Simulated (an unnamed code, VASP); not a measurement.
# LiCl: VASP beside the unnamed code, part 2 of 2

Aim: how closely do two programs agree when they are given the same cell, functional and k mesh?  The cell comes out of the VASP series on this material, whose earlier steps may have relaxed, scaled or displaced it; both programs get it as it stands.

VASP 6.6.1 and the unnamed code.

So far. Step 2 (VASP: band structure, r2SCAN with rVV10): The run ends at a pressure of -0.04 GPa.

## Step 4: Differences

Known differences besides the PAW data sets themselves: VASP keeps PBE cores, the unnamed code makes them for the functional; the cutoff is 500 eV in the unnamed code and 650 eV in VASP. Total energies have different zeros and are not compared.

The two programs side by side:

| quantity | unnamed code | VASP | difference |
| --- | --- | --- | --- |
| pressure (GPa) | 0.50 | -0.04 | +0.54 |
| gap over the path points (eV) | 7.424 | 7.507 | -0.083 |

Levels at points of the path, from each program's valence-band top (eV; 3 filled, then empty):

```csv
k (reciprocal lattice),unnamed code,VASP
0.000 0.000 0.000,0.00 0.00 0.00 7.42 12.49 12.49,0.00 0.00 0.00 7.51 12.65 12.65
0.167 0.000 0.167,-0.84 -0.34 -0.34 8.67 10.99 11.53,-0.82 -0.34 -0.34 8.73 11.10 11.64
0.333 0.000 0.333,-2.38 -0.94 -0.94 9.19 9.34 11.82,-2.38 -0.94 -0.94 9.36 9.40 11.82
0.500 0.000 0.500,-3.15 -1.21 -1.21 8.64 8.74 13.91,-3.16 -1.22 -1.22 8.80 8.83 13.90
0.500 0.083 0.583,-3.05 -1.38 -1.20 8.87 9.09 13.52,-3.05 -1.39 -1.20 9.05 9.16 13.53
0.500 0.183 0.683,-2.68 -1.91 -1.17 9.74 10.26 12.04,-2.68 -1.92 -1.16 9.91 10.33 12.13
0.500 0.250 0.750,-2.32 -2.32 -1.17 10.41 11.10 11.27,-2.32 -2.32 -1.15 10.62 11.14 11.34
0.450 0.300 0.750,-2.56 -2.06 -1.09 9.62 10.82 11.79,-2.56 -2.06 -1.08 9.74 10.95 11.87
0.408 0.342 0.750,-2.68 -1.97 -0.96 8.96 10.75 12.45,-2.68 -1.96 -0.96 9.06 10.89 12.51
0.350 0.350 0.700,-2.52 -2.12 -0.80 8.82 11.28 12.19,-2.52 -2.11 -0.80 8.90 11.44 12.25
```

Among the levels compared (up to four filled and three empty ones at each point), filled levels agree within 26 meV and empty ones within 209 meV.

## Step 5: Looking for the cause

The difference is large enough to ask for its cause, so further runs change the set-up of one program at a time, as the table lists.

| run | difference in gap over the path points (eV) |
| --- | --- |
| as above | -0.083 |
| cores kept as stored, as VASP does | -0.085 |
| unnamed code's larger PAW set (cutoff 900 eV) | -0.080 |
| norm-conserving potentials (cutoff 1034 eV) | -0.17 |

Wall times of the further runs, in the table's order: the unnamed code 3.9 s, the unnamed code 11 s and the unnamed code 9.7 s, on 2 threads of Arm Neoverse N1, shared host.

## Step 6: VASP: single point, r2SCAN with rVV10

A single point gives forces, pressure and levels at one fixed geometry, so differences don't come from the geometry; what else differs is listed under the comparison.

File INCAR:

```
SYSTEM = LiCl
PREC = Accurate
ENCUT = 650
EDIFF = 1E-06
NELM = 100
ISMEAR = -5
SIGMA = 0.05
LREAL = .FALSE.
ALGO = Normal
METAGGA = R2SCAN
LUSE_VDW = .TRUE.
IVDW_NL = 2
BPARAM = 11.95
CPARAM = 0.0093
LASPH = .TRUE.
NBANDS = 17
LORBIT = 11
LWAVE = .FALSE.
LCHARG = .FALSE.
KPAR = 2
NEDOS = 2001
```

File POSCAR:

```
LiCl
1.0
    0.0000000000      2.5291077403      2.5291077403
    2.5291077403      0.0000000000      2.5291077403
    2.5291077403      2.5291077403      0.0000000000
Li Cl
1 1
Direct
    0.0000000000      0.0000000000      0.0000000000
    0.5000000000      0.5000000000      0.5000000000
```

File KPOINTS:

```
Automatic mesh
0
Gamma
11 11 11
0 0 0
```

The projector-augmented-wave data sets are Li_sv and Cl (PBE family, release 64).

Command:

```bash
mpirun -np 2 vasp_std
```

Numbers of over 12 decimals in the logs are rounded to 6 here.

What it wrote:

```text
[banner, memory and clock lines left out]
running    2 mpi-ranks, on    1 nodes
[...]
[... a notice as in an earlier step ...]

 [... a notice as in an earlier step ...]

 LDA part: xc-table for (None), standard interpolation
 POSCAR, INCAR and KPOINTS ok, starting setup
[...]
entering main loop
       N       E                     dE             d eps       ncg     rms          rms(c)
Total rVV10 correction in eV:      0.2423148    10.2462457
Total rVV10 correction in eV:      0.2423148    10.2462457
DAV:   1     0.381518242184E+02    0.38152E+02   -0.45675E+03  1904   0.652E+02
DAV:   2    -0.116328763615E+02   -0.49785E+02   -0.47135E+02  2566   0.134E+02
DAV:   3    -0.142650087984E+02   -0.26321E+01   -0.26211E+01  2512   0.286E+01
DAV:   4    -0.143095063912E+02   -0.44498E-01   -0.44484E-01  2531   0.381E+00
DAV:   5    -0.143100614539E+02   -0.55506E-03   -0.55504E-03  2550   0.391E-01    0.266E+00
Total rVV10 correction in eV:      0.2503701    10.2462452
Total rVV10 correction in eV:      0.2503701    10.2462452
[...]
Total rVV10 correction in eV:      0.2670927    10.2462452
Total rVV10 correction in eV:      0.2670927    10.2462452
DAV:  10    -0.123211065019E+02   -0.64742E-04   -0.43372E-04  2535   0.147E-01    0.410E-02
Total rVV10 correction in eV:      0.2672170    10.2462452
Total rVV10 correction in eV:      0.2672170    10.2462452
DAV:  11    -0.123211320586E+02   -0.25557E-04   -0.10374E-05  2292   0.218E-02    0.509E-02
Total rVV10 correction in eV:      0.2673004    10.2462452
Total rVV10 correction in eV:      0.2673004    10.2462452
DAV:  12    -0.123212200847E+02   -0.88026E-04   -0.10807E-05  2971   0.163E-02    0.117E-02
Total rVV10 correction in eV:      0.2673199    10.2462452
Total rVV10 correction in eV:      0.2673199    10.2462452
DAV:  13    -0.123211973431E+02    0.22742E-04   -0.49866E-07  2822   0.466E-03    0.102E-02
Total rVV10 correction in eV:      0.2673018    10.2462452
Total rVV10 correction in eV:      0.2673018    10.2462452
DAV:  14    -0.123211979377E+02   -0.59462E-06   -0.14445E-07  1281   0.261E-03
Total rVV10 correction in eV:      0.2672978    10.2462452
Total rVV10 correction in eV:      0.2672978    10.2462452
Total rVV10 correction in eV:      0.2672978    10.2462452
Total rVV10 correction in eV:      0.2672978    10.2462452
   1 F= -.12321198E+02 E0= -.12321198E+02  d E =0.000000E+00
```

From OUTCAR (step 6):

```text
  Total       -0.0079182     -0.0079182     -0.0079182      0.0000000      0.0000000     -0.0000000
  in kB       -0.3921082     -0.3921082     -0.3921082      0.0000000      0.0000000     -0.0000000
  external PRESSURE =      -0.3921082 kB  Pullay stress =       0.0000000 kB

 POSITION                                       TOTAL-FORCE (eV/Angst)
 -----------------------------------------------------------------------------------
      0.00000      0.00000      0.00000        -0.000000     -0.000000      0.000000
      2.52911      2.52911      2.52911         0.000000      0.000000     -0.000000
 -----------------------------------------------------------------------------------
    total drift:                               -0.000000     -0.000000      0.000000

  FREE ENERGIE OF THE ION-ELECTRON SYSTEM (eV)
  ---------------------------------------------------
  free  energy   TOTEN  =       -12.3211979377 eV

  energy  without entropy=      -12.3211979377  energy(sigma->0) =      -12.32119794

[... 1 part as in an earlier step ...]

[... 2 further parts left out ...]
[key lines of the parts left out:]
E-fermi :   0.5134
```

The run ends at a pressure of -0.04 GPa.

## Step 7: unnamed code: single point, r2SCAN with rVV10

The same cell, functional, mesh and smearing now go to the unnamed code, which takes its cutoff from its data sets.

The cell comes out of the VASP series on this material, whose earlier steps may have relaxed, scaled or displaced it; both programs get it as it stands.

File input.yaml:

```yaml
crystal:
  lattice:
    - [0.0, 2.5291077403, 2.5291077403]
    - [2.5291077403, 0.0, 2.5291077403]
    - [2.5291077403, 2.5291077403, 0.0]
  atoms:
    - { symbol: Li, position: [0.0, 0.0, 0.0] }
    - { symbol: Cl, position: [0.5, 0.5, 0.5] }
hamiltonian:
  xc: r2scan
  pseudopotentials: { kind: paw }
  dispersion: rvv10
kpoints:
  mp_grid: { grid: [11, 11, 11] }
scf:
  occupations: { method: tetrahedron }
output:
  forces: true
  stress: true
```

Command:

```bash
dft run input.yaml --threads 2 --pin off --max-ram 4608MiB --backend cpu --events-out ev --progress --plain --runs-dir out
```

What it wrote:

```text
Warning: output.forces, output.stress, relax.cell or npt_langevin: where a Kohn–Sham band that disperses or a degenerate level is filled in part under the method tetrahedron, the forces or the stress that this run publishes need not agree with its energy (scf.occupations.method in the input reference, under Limitations); prefer a smearing scheme for the forces or the stress
[...]
Free energy (F): -1292.080451 eV
[...]
Internal energy: -1292.080451 eV  (E = F + TS)
E sigma→0 (E₀):  -1292.080451 eV
Fermi energy:    1.697696 eV
[...]
--- Stress (GPa, compression-positive) ---
        0.503983       0.000000       0.000000
       -0.000000       0.503983      -0.000000
        0.000000       0.000000       0.503983
  P = ⅓ Tr σ = 0.5040 GPa (5.040 kbar)
--- Band table (eV; the first three rows and the last of 56) ---
[...]
[key lines of the parts left out:]
SCF converged after 5 iterations
```

Run time: 4.5 s. Hardware: 2 threads of Arm Neoverse N1, shared host; peak memory 0.42 GiB; 6.5 s of CPU time.

The run ends at a pressure of 0.50 GPa.

## Step 8: Comparison

The two programs side by side:

```csv
quantity,unnamed code,VASP,difference
pressure (GPa),0.50,-0.04,+0.54
gap on the k mesh (eV),7.425,7.509,-0.083
```

## Step 9: Further runs

The difference is large enough to ask for its cause, so further runs change the set-up of one program at a time, as the table lists.

| run | difference in gap on the k mesh (eV) |
| --- | --- |
| as above | -0.083 |
| cores kept as stored, as VASP does | -0.086 |
| unnamed code's larger PAW set (cutoff 900 eV) | -0.081 |
| norm-conserving potentials (cutoff 1034 eV) | -0.17 |

Wall times of the further runs, in the table's order: the unnamed code 3.4 s, the unnamed code 11 s and the unnamed code 9.3 s, on 2 threads of Arm Neoverse N1, shared host.

## Step 10: What came out

```json
{
  "difference in gap over the path points (band structure, r2SCAN with rVV10)": "-0.083 eV",
  "difference in pressure (band structure, r2SCAN with rVV10)": "0.54 GPa",
  "difference in gap on the k mesh (single point, r2SCAN with rVV10)": "-0.083 eV",
  "difference in pressure (single point, r2SCAN with rVV10)": "0.54 GPa"
}
```

The difference in gap on the k mesh is -0.083 eV (single point, r2SCAN with rVV10), at about the 0.08 eV picked in this series as the mark of a large difference. For band structure, r2SCAN with rVV10: no further run halves the difference in gap over the path points (one raises it to -0.17 eV); only the unnamed code's side was varied. For single point, r2SCAN with rVV10: no further run halves the difference in gap on the k mesh (one raises it to -0.17 eV); only the unnamed code's side was varied. 2 further runs on this material are not shown. How closely two codes agree says nothing of how well the functional describes the real material.

[Lines on the potential files, build, host, timing and source positions are cut from VASP's logs without a mark.]

[Logs are printed without paths, hosts, clocks, repeated set-up lines and the standing remarks that a program may print on its own settings, such as how far it seeks lower states.]

[Hosts, paths, dates, database ids (printed as entryN), source tags and the programs' standing remarks are cut or masked in the printed files.]
